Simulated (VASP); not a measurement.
# CaI (P-6m2) in VASP: a series of runs

The runs below take CaI through single point, with r2SCAN, PBEsol.

All numbers are computed with VASP 6.6.1; they aren't measurements. Logs are shortened: lines on timing, memory, paths and dates and some standing lists are left out, and cuts for length are marked.

**1. The cell of the first run**

The structure is hexagonal, space group P-6m2 (No. 187). The conventional cell has a = 4.391 Å, b = 4.391 Å, c = 4.433 Å, α = 90.00°, β = 90.00°, γ = 120.00°. Within 4.4 Å of Ca (site symmetry -6m2) lie 6 I at 3.37 Å and 6 Ca at 4.39 Å. Within 4.4 Å of I (site symmetry -6m2) lie 6 Ca at 3.37 Å and 6 I at 4.39 Å.

**2. Single point, r2SCAN (functional r2SCAN, strained)**

POSCAR reads:

```
CaI
1.0
    4.3906120384      0.0000000000      0.0000000000
   -2.1953060192      3.8023815634      0.0000000000
    0.0000000000      0.0000000000      4.4334048929
Ca I
1 1
Direct
    0.0000000000      0.0000000000      0.5000000000
    0.6666666700      0.3333333300      0.0000000000
```

INCAR.step1 reads:

```
ALGO = Normal ; EDIFF = 1E-4
ENCUT = 520 ; GGA = PE
ISMEAR = 0 ; LASPH = True
LCHARG = False ; LREAL = False
LWAVE = True ; NBANDS = 16
NELM = 100 ; PREC = Accurate
SIGMA = 0.1
```

INCAR.step2 reads:

```
ALGO = Normal ; EDIFF = 1E-6
ENCUT = 520 ; ISIF = 2
ISMEAR = 0 ; ISTART = 1
LASPH = True ; LCHARG = False
LMIXTAU = True ; LREAL = False
LWAVE = False ; METAGGA = R2SCAN
NBANDS = 16 ; NELM = 100
PREC = Accurate ; SIGMA = 0.1
```

KPOINTS reads:

```
k-points
0
Gamma
  12 12 10
```

Potentials or basis: VASP PAW PBE potentials, release 64 (Ca_sv, I).

The run is started by

```
$ cat potpaw_PBE.64/Ca_sv/POTCAR potpaw_PBE.64/I/POTCAR > POTCAR
$ cp INCAR.step1 INCAR
$ mpirun -np 1 vasp_std > vasp.out
$ cp INCAR.step2 INCAR
$ mpirun -np 1 vasp_std > vasp.out
```

OUTCAR:

```text
EDIFF = 1E-6
   ENCUT = 520
   ISIF = 2
   ISMEAR = 0
   ISTART = 1
   LASPH = True
   LREAL = False
   METAGGA = R2SCAN
   NELM = 100
   PREC = Accurate

 ion  position               nearest neighbor table
   1  0.000  0.000  0.500-   2 3.37   2 3.37   2 3.37   2 3.37   2 3.37   2 3.37
   2  0.667  0.333  0.000-   1 3.37   1 3.37   1 3.37   1 3.37   1 3.37   1 3.37

  LATTYP: Found a hexagonal cell.
 ALAT       =     4.3906120384
 C/A-ratio  =     1.0097464440

  Lattice vectors:

 A1 = (   4.3906120384,   0.0000000000,   0.0000000000)
 A2 = (  -2.1953060192,   3.8023815634,   0.0000000000)
 A3 = (   0.0000000000,   0.0000000000,   4.4334048929)

Analysis of symmetry for initial positions (statically):
=====================================================================
 Subroutine PRICEL returns:
 Original cell was already a primitive cell.

 Routine SETGRP: Setting up the symmetry group for a
 hexagonal supercell.

 Subroutine GETGRP returns: Found 12 space group operations
 (whereof 12 operations were pure point group operations)
 out of a pool of 24 trial point group operations.

The static configuration has the point symmetry D_3h.

Analysis of symmetry for dynamics (positions and initial velocities):
=====================================================================
 Subroutine PRICEL returns:
 Original cell was already a primitive cell.

 Routine SETGRP: Setting up the symmetry group for a
 hexagonal supercell.

 Subroutine GETGRP returns: Found 12 space group operations
 (whereof 12 operations were pure point group operations)
 out of a pool of 24 trial point group operations.

The dynamic configuration has the point symmetry D_3h.

 Subroutine INISYM returns: Found 12 space group operations
 (whereof 12 operations are pure point group operations),
 and found     1 'primitive' translations

----------------------------------------------------------------------------------------

                                     Primitive cell

  volume of cell :      74.0147

  direct lattice vectors                    reciprocal lattice vectors
     4.390612038  0.000000000  0.000000000     0.227758679  0.131496535  0.000000000
    -2.195306019  3.802381563  0.000000000     0.000000000  0.262993070  0.000000000
     0.000000000  0.000000000  4.433404893     0.000000000  0.000000000  0.225560269

  length of vectors
     4.390612038  4.390612038  4.433404893     0.262993070  0.262993070  0.225560269

  position of ions in fractional coordinates (direct lattice)
     0.000000000  0.000000000  0.500000000
     0.666666670  0.333333330  0.000000000

  ion indices of the primitive-cell ions
   primitive index   ion index
                 1           1
                 2           2

----------------------------------------------------------------------------------------

 KPOINTS: k-points

Automatic generation of k-mesh.
 Grid dimensions read from file:
 generate k-points for:   12   12   10

 Generating k-lattice:

  Cartesian coordinates                     Fractional coordinates (reciprocal lattice)
     0.018979890  0.010958045  0.000000000     0.083333333  0.000000000  0.000000000
     0.000000000  0.021916089  0.000000000     0.000000000  0.083333333  0.000000000
     0.000000000  0.000000000  0.022556027     0.000000000  0.000000000  0.100000000

  Length of vectors
     0.021916089  0.021916089  0.022556027

  Shift w.r.t. Gamma in fractional coordinates (k-lattice)
     0.000000000  0.000000000  0.000000000

 Subroutine IBZKPT returns following result:
 ===========================================

 Found    114 irreducible k-points:

 Following reciprocal coordinates:
            Coordinates               Weight
  0.000000  0.000000  0.000000      1.000000
  0.083333  0.000000  0.000000      6.000000
  0.166667  0.000000  0.000000      6.000000
  0.250000  0.000000  0.000000      6.000000
  0.333333  0.000000  0.000000      6.000000
  0.416667  0.000000  0.000000      6.000000
[... 16 lines left out ...]
  0.250000  0.000000  0.100000     12.000000
  0.333333  0.000000  0.100000     12.000000
 [... further k-points ...]
   k-points           NKPTS =    114   k-points in BZ     NKDIM =    114   number of bands    NBANDS=     16
   number of dos      NEDOS =    301   number of ions     NIONS =      2
   total plane-waves  NPLWV =  46656
   dimension x,y,z NGX =    36 NGY =   36 NGZ =   36
   dimension x,y,z NGXF=    72 NGYF=   72 NGZF=   72
   ions per type =               1   1
   NGX,Y,Z   is equivalent  to a cutoff of  13.63, 13.63, 13.50 a.u.
   NGXF,Y,Z  is equivalent  to a cutoff of  27.26, 27.26, 27.00 a.u.
 SYSTEM =  unknown system
   PREC   = accura    normal or accurate (medium, high low for compatibility)
   ISTART =      1    job   : 0-new  1-cont  2-samecut
   ICHARG =      0    charge: 1-file 2-atom 10-const
   ISPIN  =      1    spin polarized calculation?
   LNONCOLLINEAR =      F non collinear calculations
   LSORBIT =      F    spin-orbit coupling
   LASPH  =      T    aspherical Exc in radial PAW
   ENCUT  =  520.0 eV  38.22 Ry    6.18 a.u.   8.16  8.16  8.24*2*pi/ulx,y,z
   NELM   =    100;   NELMIN=  2; NELMDL=  0     # of ELM steps
   EDIFF  = 0.1E-05   stopping-criterion for ELM
   LREAL  =      F    real-space projection
   EDIFFG = 0.1E-04   stopping-criterion for IOM
   NSW    =      0    number of steps for IOM
   IBRION =     -1    ionic relax: 0-MD 1-quasi-New 2-CG
   NFREE  =      0    steps in history (QN), initial steepest desc. (CG)
   ISIF   =      2    stress and relaxation
   ISYM   =      2    0-nonsym 1-usesym 2-fastsym
   POTIM  = 0.5000    time-step for ionic-motion
   TEBEG  =    0.0;   TEEND  =   0.0 temperature during run
   PSTRESS=    0.0 pullay stress
   NELECT =      17.0000    total number of electrons
   NUPDOWN=      -1.0000    fix difference up-down
   EMIN   =  10.00;   EMAX   =-10.00  energy-range for DOS
   EFERMI =   0.00;   METHOD = LEGACY
   ISMEAR =     0;   SIGMA  =   0.10  broadening in eV -4-tet -1-fermi 0-gaus
   EFERMI_NEDOS =   21; number of points for ismear=-14 and -15
   IALGO  =     38    algorithm
   IMIX   =      4    mixing-type and parameters
     AMIX     =   0.40;   BMIX     =  1.00
     AMIX_MAG =   1.60;   BMIX_MAG =  1.00
  volume/ion in A,a.u.               =      37.01       249.74
  Fermi-wavevector in a.u.,A,eV,Ry     =   1.002579  1.894599 13.676084  1.005164
  Thomas-Fermi vector in A             =   2.135075
   LORBIT       =      0    0 simple, 1 ext, 2 COOP (PROOUT), +10 PAW based schemes
   METAGGA = R2SCAN    functional components
   LHFCALC =     F    Hartree Fock is set to
   AEXX    =    0.0000 exact exchange contribution
   IVDW    =     0    specifies the selected vdW correction
   LEPSILON=     F    determine dielectric tensor
   LRPA    =     F    only Hartree local field effects (RPA)
 non-spin polarized calculation
 Gauss-broadening in eV      SIGMA  =   0.10
  energy-cutoff  :      520.00
  volume of cell :       74.01
 maximum number of plane-waves:      2027
 NGX is ok and might be reduce to    36
   NGX = 17   NGY = 17   NGZ = 17

 number of electron      17.0000000 magnetization

 Free energy of the ion-electron system (eV)
  ---------------------------------------------------
  ext. energy  EPLUGINS =         0.00000000
  ---------------------------------------------------
  free energy    TOTEN  =       -33.73517032 eV

  energy without entropy =      -33.71780798  energy(sigma->0) =      -33.72648915

 E-fermi :   5.2689     XC(G=0):  -8.7324

 val. band max:        5.2638537372   @ k =   0.4167   0.0833   0.1000
 cond. band min:       5.2739038282   @ k =   0.4167   0.1667   0.3000
 fundamental gap:      0.0100500910
 Fermi energy:         5.2688725912

 k-point     1 :       0.0000    0.0000    0.0000
  band No.  band energies     occupation
      1     -39.4162      2.00000
      2     -19.5928      2.00000
      3     -19.5031      2.00000
      4     -19.5030      2.00000
      5     -10.5947      2.00000
      6       0.2361      2.00000
[... 8 lines left out ...]
     15      10.1629      0.00000
     16      10.2209      0.00000

 k-point     2 :       0.0833    0.0000    0.0000
  band No.  band energies     occupation
      1     -39.4160      2.00000
      2     -19.5924      2.00000
      3     -19.5057      2.00000
      4     -19.5036      2.00000
      5     -10.5732      2.00000
      6       0.2409      2.00000
[... 8 lines left out ...]
     15       9.8661      0.00000
     16      10.3700      0.00000

 k-point     3 :       0.1667    0.0000    0.0000
  band No.  band energies     occupation
      1     -39.4157      2.00000
      2     -19.5914      2.00000
      3     -19.5130      2.00000
      4     -19.5052      2.00000
      5     -10.5134      2.00000
      6      -0.0157      2.00000
[... 8 lines left out ...]
     15       9.7511      0.00000
     16      10.7979      0.00000

 k-point     4 :       0.2500    0.0000    0.0000
  band No.  band energies     occupation
      1     -39.4152      2.00000
      2     -19.5899      2.00000
      3     -19.5228      2.00000
      4     -19.5074      2.00000
      5     -10.4293      2.00000
      6      -0.5607      2.00000
[... 8 lines left out ...]
     15       9.8290      0.00000
     16      10.9297      0.00000
[... 324 lines left out ...]
 k-point    22 :       0.1667    0.0000    0.1000
  band No.  band energies     occupation
      1     -39.4156      2.00000
      2     -19.5941      2.00000
      3     -19.5126      2.00000
      4     -19.5050      2.00000
      5     -10.4947      2.00000
      6      -0.0779      2.00000
[... 8 lines left out ...]
     15       9.6221      0.00000
     16      10.7569      0.00000

 k-point    23 :       0.2500    0.0000    0.1000
  band No.  band energies     occupation
      1     -39.4151      2.00000
      2     -19.5925      2.00000
      3     -19.5224      2.00000
      4     -19.5072      2.00000
      5     -10.4134      2.00000
      6      -0.5414      2.00000
[... 8 lines left out ...]
     15       9.5476      0.00000
     16      10.8999      0.00000

 k-point    24 :       0.3333    0.0000    0.1000
  band No.  band energies     occupation
      1     -39.4146      2.00000
      2     -19.5908      2.00000
      3     -19.5321      2.00000
      4     -19.5093      2.00000
      5     -10.3292      2.00000
      6      -0.9936      2.00000
[... 8 lines left out ...]
     15       9.4244      0.00000
     16      10.9604      0.00000

 [... further k-points ...]
[... 5 lines left out ...]
  --------------------------------------------------------------------------------------
  -------------------------------------------------------------------------------------
  Total       -1.3767780     -1.3767780     -0.3331486      0.0000000      0.0000000      0.0000000
  in kB      -29.8027512    -29.8027512     -7.2115807      0.0000000      0.0000000      0.0000000
  external PRESSURE =     -22.2723610 kB  Pullay stress =       0.0000000 kB

 VOLUME and BASIS-vectors are now :
 -----------------------------------------------------------------------------
  energy-cutoff  :      520.00
  volume of cell :       74.01
      direct lattice vectors                 reciprocal lattice vectors
     4.390612038  0.000000000  0.000000000     0.227758679  0.131496535  0.000000000
    -2.195306019  3.802381563  0.000000000     0.000000000  0.262993070  0.000000000
     0.000000000  0.000000000  4.433404893     0.000000000  0.000000000  0.225560269

 POSITION                                       TOTAL-FORCE (eV/Angst)
 -----------------------------------------------------------------------------------
      0.00000      0.00000      2.21670        -0.000000     -0.000000      0.000000
      2.19531      1.26746      0.00000         0.000000      0.000000      0.000000
 -----------------------------------------------------------------------------------
    total drift:                               -0.000011      0.000006      0.000000

  FREE ENERGIE OF THE ION-ELECTRON SYSTEM (eV)
  ---------------------------------------------------
  free  energy   TOTEN  =       -33.7351703239 eV

  energy  without entropy=      -33.7178079774  energy(sigma->0) =      -33.72648915
```

Wall time 7.6 min (1 thread of Intel Xeon Platinum 8259CL at 2.50GHz (Skylake/Cascade Lake), shared host); peak memory 0.32 GiB.

What came out:

| Property | Result |
| --- | --- |
| Free energy | -33.7352 eV |
| Pressure | -2.2 GPa |

Caveat: the cell differs from its parent crystal (functional r2SCAN, strained); the PAW data sets were made with another functional, which shifts forces and pressure a little; spin-orbit coupling is left out, which moves the levels of the heavy elements; an odd number of electrons without spin polarisation forces a metal; a magnetic or distorted state may lie lower.

**3. Single point, PBEsol (functional PBEsol, strained)**

INCAR reads:

```
ALGO = Normal
EDIFF = 1E-6
ENCUT = 520
GGA = PS
ISIF = 2
ISMEAR = 0
LASPH = T
LCHARG = F
LREAL = F
LWAVE = F
NBANDS = 16
NELM = 100
PREC = Accurate
SIGMA = 0.1
```

KPOINTS is that of step 2.

POSCAR reads:

```
CaI
1.0
    3.9907756094      0.0000000000      0.0000000000
   -1.9953878047      3.4561130585      0.0000000000
    0.0000000000      0.0000000000      4.4040255027
Ca I
1 1
Direct
    0.0000000000      0.0000000000      0.5000000000
    0.6666666700      0.3333333300      0.0000000000
```

Potentials or basis: VASP PAW PBE potentials, release 64 (Ca_sv, I).

The run is started by

```
$ cat potpaw_PBE.64/Ca_sv/POTCAR potpaw_PBE.64/I/POTCAR > POTCAR
$ mpirun -np 1 vasp_std > vasp.out
```

Wall time 2.3 min (1 thread of Intel Xeon Platinum 8259CL at 2.50GHz (Skylake/Cascade Lake), shared host); peak memory 0.25 GiB.

It converged, with:

```yaml
Free_energy: -5.9651 eV
Pressure: 1.1 GPa
```

Stress tensor (GPa, compression positive):
```
1.25 0.00 0.00
0.00 1.25 0.00
0.00 0.00 0.80
```

Levels at points of the mesh, in eV from the Fermi level:
```csv
k point,band 6,band 7,band 8,band 9,band 10,band 11,band 12,band 13
"(0.00, 0.00, 0.00)",-4.87,-3.55,-3.55,-1.38,0.81,2.54,2.54,2.72
"(0.50, 0.00, 0.00)",-6.81,-4.75,-4.12,-0.30,1.43,2.18,2.38,3.37
"(0.00, 0.00, 0.50)",-6.95,-3.41,-3.41,1.61,1.61,1.72,2.39,2.39
"(0.50, 0.00, 0.50)",-6.32,-5.83,-4.34,-0.55,1.81,2.60,3.62,4.00
```

Caveat: the cell differs from its parent crystal (functional PBEsol, strained); the PAW data sets were made with another functional, which shifts forces and pressure a little; spin-orbit coupling is left out, which moves the levels of the heavy elements; an odd number of electrons without spin polarisation forces a metal; a magnetic or distorted state may lie lower.
